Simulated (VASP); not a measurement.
YN (rock salt): the lattice constant a from VASP (plane waves, PAW) at several levels of theory. Static lattice.  The measured value holds thermal and zero-point effects that the static calculation lacks.

| level | lattice constant a (Å) | error against measurement |
|---|---|---|
| LDA | 4.822 | -1.1 % |
| PBE | 4.905 | +0.6 % |
| PBEsol | 4.856 | -0.4 % |
| RPBE | 4.939 | +1.3 % |
| AM05 | 4.857 | -0.4 % |
| PBE-D4 | 4.868 | -0.2 % |
| optB88-vdW | 4.896 | +0.4 % |
| rev-vdW-DF2 | 4.882 | +0.1 % |
| revTPSS | 4.897 | +0.4 % |
| SCAN | 4.887 | +0.2 % |
| r2SCAN | 4.898 | +0.4 % |
| r2SCAN+rVV10 | 4.888 | +0.2 % |
| HSE06 | 4.879 | +0.0 % |
| HSEsol | 4.848 | -0.6 % |
| PBE0 | 4.880 | +0.1 % |

Measured: 4.877 Å (as given by G. Soto et al., Computational Materials Science (2007), arXiv:cond-mat/0703568).

The cell of the LDA run:

YN is modelled in the cubic space group Fm-3m (No. 225), the rock salt structure, Pearson symbol cF8. Cell: a = b = c = 4.822 Å, α = β = γ = 90.00°. Y on 4a is coordinated by 6 N at 2.411 Å (octahedral). N on 4b is coordinated by 6 Y at 2.411 Å (octahedral). (Neighbours: up to the widest gap in distance over summed covalent radii, below 1.35, at either atom; cation-cation and far metal-metal contacts left out.)
(The calculation used a cell of 2 atoms; values per cell refer to that cell.)

Only levels that ran to the end are used. Left out are those held back, those with too coarse a band path, GW runs whose mesh misses a band edge, hybrids' fits of cells that aren't cubic and levels without matching references; a question may draw on a part of the rest.

The compound is YN in the rock salt structure.
